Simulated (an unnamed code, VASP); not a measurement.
# YHSe: VASP beside the unnamed code, part 3 of 3

One calculation is typed for both programs; each brings its own data sets. How far apart do they land? The cell is taken from a series of runs on this material, whose earlier steps may have relaxed, scaled, displaced or heated it; both programs get it as it stands.

VASP 6.6.1 and the unnamed code.

So far: Starting point; the unnamed code: zone-centre phonons, LDA; VASP: zone-centre phonons, LDA.

### 3. VASP: zone-centre phonons, LDA (continued)

Level of this step: LDA; plane waves and PAW (Y_sv, H, Se) (VASP).

Numbers of over 12 decimals in the logs are rounded to 6 here.

Parts of OUTCAR (step 3):

```text
ion  position               nearest neighbor table
   1  0.000  0.000  0.000-   2 2.16   2 2.16   2 2.16   3 2.88   3 2.88   3 2.88   3 2.88   3 2.88
                             3 2.88
   2  0.333  0.667  0.000-   1 2.16   1 2.16   1 2.16
   3  0.667  0.333  0.500-   1 2.88   1 2.88   1 2.88   1 2.88   1 2.88   1 2.88

  LATTYP: Found a hexagonal cell.
 ALAT       =     3.7447429023
 C/A-ratio  =     1.0134999666

 Subroutine GETGRP returns: Found 12 space group operations
 (whereof 12 operations were pure point group operations)

The static configuration has the point symmetry D_3h.

 Found     60 irreducible k-points:

   k-points           NKPTS =     60   k-points in BZ     NKDIM =     60   number of bands    NBANDS=     15

   dimension x,y,z NGX =    28 NGY =   28 NGZ =   28
   dimension x,y,z NGXF=    56 NGYF=   56 NGZF=   56

   ENCUT  =  500.0 eV  36.75 Ry    6.06 a.u.   6.83  6.83  6.92*2*pi/ulx,y,z

   NELECT =      18.0000    total number of electrons

 k-points in reciprocal lattice and weights: Automatic mesh
   0.00000000  0.00000000  0.00000000       0.002
   0.11111111  0.00000000  0.00000000       0.009
   0.22222222  0.00000000  0.00000000       0.009
   0.33333333  0.00000000  0.00000000       0.009
   0.44444444  0.00000000  0.00000000       0.009
   0.11111111  0.11111111  0.00000000       0.009
   0.22222222  0.11111111  0.00000000       0.019
   0.33333333  0.11111111  0.00000000       0.019
   0.44444444  0.11111111  0.00000000       0.009
[...]
0.33333333  0.22222222  0.50000000       0.019
   0.33333333  0.33333333  0.50000000       0.003

 average (electrostatic) potential at core
       1 -35.1318       2 -30.5932       3 -59.3354

  Total        0.4454708      0.4454708      0.4471219      0.0000000     -0.0000000     -0.0000000
  in kB       15.4849374     15.4849374     15.5423310      0.0000000     -0.0000000     -0.0000000
  external PRESSURE =      15.5040686 kB  Pullay stress =       0.0000000 kB

  energy-cutoff  :      500.00
  volume of cell :       46.09
      direct lattice vectors                 reciprocal lattice vectors
     3.744742902  0.000000282  0.000000000     0.267041018  0.154176230  0.000000000
    -1.872371695  3.243042343  0.000000000    -0.000000023  0.308352421  0.000000000
     0.000000000  0.000000000  3.795296807     0.000000000  0.000000000  0.263484004

 POSITION                                       TOTAL-FORCE (eV/Angst)
 -----------------------------------------------------------------------------------
      0.00000      0.00000      0.00000        -0.000000     -0.000000      0.000000
     -0.00000      2.16203      0.00000         0.000000      0.000000      0.000000
      1.87237      1.08101      1.89765        -0.000000      0.000000      0.000000
 -----------------------------------------------------------------------------------
    total drift:                                0.000000     -0.000000      0.000000

 MACROSCOPIC STATIC DIELECTRIC TENSOR (including local field effects in DFT)
 ------------------------------------------------------
           9.579941     0.000000     0.000000
           0.000000     9.579941     0.000000
           0.000000     0.000000     9.262770
 ------------------------------------------------------

 PIEZOELECTRIC TENSOR (including local field effects)  for field in x, y, z        (C/m^2)
          XX          YY          ZZ          XY          YZ          ZX
  --------------------------------------------------------------------------------
  x     0.00000    -0.00000     0.00000    -0.30114     0.00000     0.00000
  y    -0.30114     0.30114     0.00000    -0.00000     0.00000     0.00000
  z     0.00000     0.00000     0.00000    -0.00000    -0.00000    -0.00000

 BORN EFFECTIVE CHARGES (including local field effects) (in |e|, cummulative output)
 ---------------------------------------------------------------------------------
 ion    1
    1     3.00944     0.00000     0.00000
    2     0.00000     3.00944     0.00000
    3     0.00000     0.00000     3.04293
 ion    2
    1    -1.34086    -0.00000     0.00000
    2    -0.00000    -1.34086     0.00000
    3    -0.00000    -0.00000    -0.58313
 ion    3
    1    -1.66858    -0.00000     0.00000
    2    -0.00000    -1.66858     0.00000
    3     0.00000    -0.00000    -2.45980

 Eigenvectors and eigenvalues of the dynamical matrix
 ----------------------------------------------------

   1 f  =   35.056535 THz   220.266708 2PiTHz 1169.360152 cm-1   144.982116 meV
             X         Y         Z           dx          dy          dz
      0.000000  0.000000  0.000000     0.046713    0.073096   -0.000000
     -0.000000  2.162028  0.000000    -0.536352   -0.839284   -0.000000
      1.872371  1.081014  1.897648     0.010816    0.016925    0.000000

   2 f  =   35.056535 THz   220.266708 2PiTHz 1169.360152 cm-1   144.982116 meV
             X         Y         Z           dx          dy          dz
      0.000000  0.000000  0.000000     0.073096   -0.046713    0.000000
     -0.000000  2.162028  0.000000    -0.839284    0.536352    0.000000
      1.872371  1.081014  1.897648     0.016925   -0.010816   -0.000000

   3 f  =   21.184479 THz   133.106009 2PiTHz  706.638165 cm-1    87.611927 meV
             X         Y         Z           dx          dy          dz
      0.000000  0.000000  0.000000     0.000000   -0.000000   -0.038310
     -0.000000  2.162028  0.000000    -0.000000    0.000000    0.996653
      1.872371  1.081014  1.897648    -0.000000    0.000000   -0.072214

   4 f  =    6.717606 THz    42.207965 2PiTHz  224.075223 cm-1    27.781774 meV
             X         Y         Z           dx          dy          dz
      0.000000  0.000000  0.000000     0.000000    0.000000   -0.687344
     -0.000000  2.162028  0.000000     0.000000    0.000000    0.026173
      1.872371  1.081014  1.897648    -0.000000   -0.000000    0.725861

   5 f  =    6.060207 THz    38.077406 2PiTHz  202.146759 cm-1    25.062993 meV
             X         Y         Z           dx          dy          dz
      0.000000  0.000000  0.000000     0.367613    0.575233    0.000000
     -0.000000  2.162028  0.000000     0.024096    0.037705   -0.000000
      1.872371  1.081014  1.897648    -0.392757   -0.614579   -0.000000

   6 f  =    6.060207 THz    38.077406 2PiTHz  202.146759 cm-1    25.062993 meV
             X         Y         Z           dx          dy          dz
      0.000000  0.000000  0.000000     0.575233   -0.367613    0.000000
     -0.000000  2.162028  0.000000     0.037705   -0.024096    0.000000
      1.872371  1.081014  1.897648    -0.614579    0.392757   -0.000000

   7 f/i=    0.001102 THz     0.006927 2PiTHz    0.036775 cm-1     0.004560 meV
             X         Y         Z           dx          dy          dz
      0.000000  0.000000  0.000000    -0.631494    0.357292    0.000000
     -0.000000  2.162028  0.000000    -0.067001    0.037909    0.000000
      1.872371  1.081014  1.897648    -0.595177    0.336744    0.000000

   8 f/i=    0.001102 THz     0.006927 2PiTHz    0.036775 cm-1     0.004560 meV
             X         Y         Z           dx          dy          dz
      0.000000  0.000000  0.000000    -0.357292   -0.631494   -0.000000
     -0.000000  2.162028  0.000000    -0.037909   -0.067001   -0.000000
      1.872371  1.081014  1.897648    -0.336744   -0.595177   -0.000000

   9 f/i=    0.010502 THz     0.065987 2PiTHz    0.350313 cm-1     0.043433 meV
             X         Y         Z           dx          dy          dz
      0.000000  0.000000  0.000000    -0.000000   -0.000000    0.725321
     -0.000000  2.162028  0.000000    -0.000000   -0.000000    0.077443
      1.872371  1.081014  1.897648    -0.000000   -0.000000    0.684040

 MACROSCOPIC STATIC DIELECTRIC TENSOR IONIC CONTRIBUTION
 ------------------------------------------------------
           3.713722     0.000000     0.000000
           0.000000     3.713722     0.000000
           0.000000     0.000000     4.776878
 ------------------------------------------------------

 ELASTIC MODULI CONTR FROM IONIC RELAXATION (kBar)
 Direction    XX          YY          ZZ          XY          YZ          ZX
 --------------------------------------------------------------------------------
 XX         -50.4097     50.4097     -0.0000     -0.0000     -0.0000     -0.0000
 YY          50.4097    -50.4097      0.0000     -0.0000      0.0000      0.0000
 ZZ          -0.0000      0.0000     -0.0000      0.0000      0.0000      0.0000
 XY          -0.0000     -0.0000      0.0000    -50.4097      0.0000      0.0000
 YZ          -0.0000      0.0000      0.0000      0.0000     -0.0000     -0.0000
 ZX          -0.0000      0.0000      0.0000      0.0000     -0.0000     -0.0000
 --------------------------------------------------------------------------------

 PIEZOELECTRIC TENSOR IONIC CONTR  for field in x, y, z        (C/m^2)
          XX          YY          ZZ          XY          YZ          ZX
  --------------------------------------------------------------------------------
  x     0.00000    -0.00000    -0.00000    -0.03402     0.00000     0.00000
  y    -0.03402     0.03402     0.00000    -0.00000     0.00000     0.00000
  z    -0.00000     0.00000    -0.00000     0.00000    -0.00000    -0.00000
```

The dielectric response converges more slowly with the mesh than energies do, so tensor and charges may still move on a finer one.

### 4. Comparison

Known differences besides the potentials themselves: fixed occupations in the unnamed code, narrow Gaussian smearing in VASP; VASP's run holds the zone centre alone; VASP's response is taken on the typed mesh, the unnamed code refines its own for the field response alone; the data sets hold 28 valence electrons in the unnamed code (on its PAW soft_1 files) and 18 in VASP; the cutoff is 420 eV in the unnamed code and 500 eV in VASP; VASP's log shows a relativistic correction to its local exchange, the unnamed code's none; VASP's log repeats an internal error in its field response. Total energies have different zeros and are not compared.

Both answers:

```csv
quantity,unnamed code,VASP,difference
ε∞ xx,9.37,9.58,-2.20 %
ε∞ yy,9.37,9.58,-2.20 %
ε∞ zz,9.21,9.26,-0.60 %
Born charge of Y1 (mean of the diagonal) (e),3.00,3.02,-0.02
Born charge of H2 (mean of the diagonal) (e),-1.08,-1.09,+0.01
Born charge of Se3 (mean of the diagonal) (e),-1.93,-1.93,+0.01
optical mode 1 to 2 (cm⁻¹),201.7,202.1,-0.25 %
optical mode 3 (cm⁻¹),223.2,224.1,-0.38 %
optical mode 4 (cm⁻¹),705.2,706.6,-0.20 %
optical mode 5 to 6 (cm⁻¹),1164.6,1169.4,-0.41 %
```

Modes are paired by rising frequency, not by their patterns, so a pair may set unlike modes beside each other; they are those without the splitting of longitudinal modes.

### 5. What came out

```
r.m.s. difference of the optical zone-centre modes, each program's sorted by frequency (zone-centre phonons, LDA) : 2.9 cm⁻¹
difference in ε∞ xx (zone-centre phonons, LDA)                                                                    : -2.2 %
```

What this shows: The r.m.s. difference of the optical zone-centre modes, each program's sorted by frequency is 2.9 cm⁻¹ (zone-centre phonons, LDA). The data sets hold unlike numbers of valence electrons (28 in the unnamed code and 18 in VASP), so part of the differences may come from the potentials. Among the rows given in per cent, the largest difference of the zone-centre phonons, LDA pair is in ε∞ xx, -2.2 %. Such differences can come from data sets, numerical settings and the points named under the comparisons, not from the functional's error against experiment.

Measured cost of the runs behind these results (LDA, YHSe, 3 atoms, k-mesh 9×9×8), on shared hosts:

| program | run | cutoff | q-mesh | hardware | wall time |
| --- | --- | --- | --- | --- | --- |
| VASP | DFPT phonons and dielectric response | 500 eV | – | 2 MPI ranks of Intel Xeon Platinum 8375C at 2.90GHz (Ice Lake) | not given |
| unnamed code | DFPT phonons | 420 eV | 3×3×2 | 4 threads of Arm Neoverse V1 | 3 min |

[Lines on the potential files, build, host, timing and source positions are cut from VASP's logs without a mark.]

[Logs are printed without paths, hosts, clocks, repeated set-up lines and the standing remarks that a program may print on its own settings, such as how far it seeks lower states.]

[Hosts, paths, dates, database ids (printed as entryN), source tags and the programs' standing remarks are cut or masked in the printed files.]

[VASP runs that did not converge can be left out without a line of their own.]
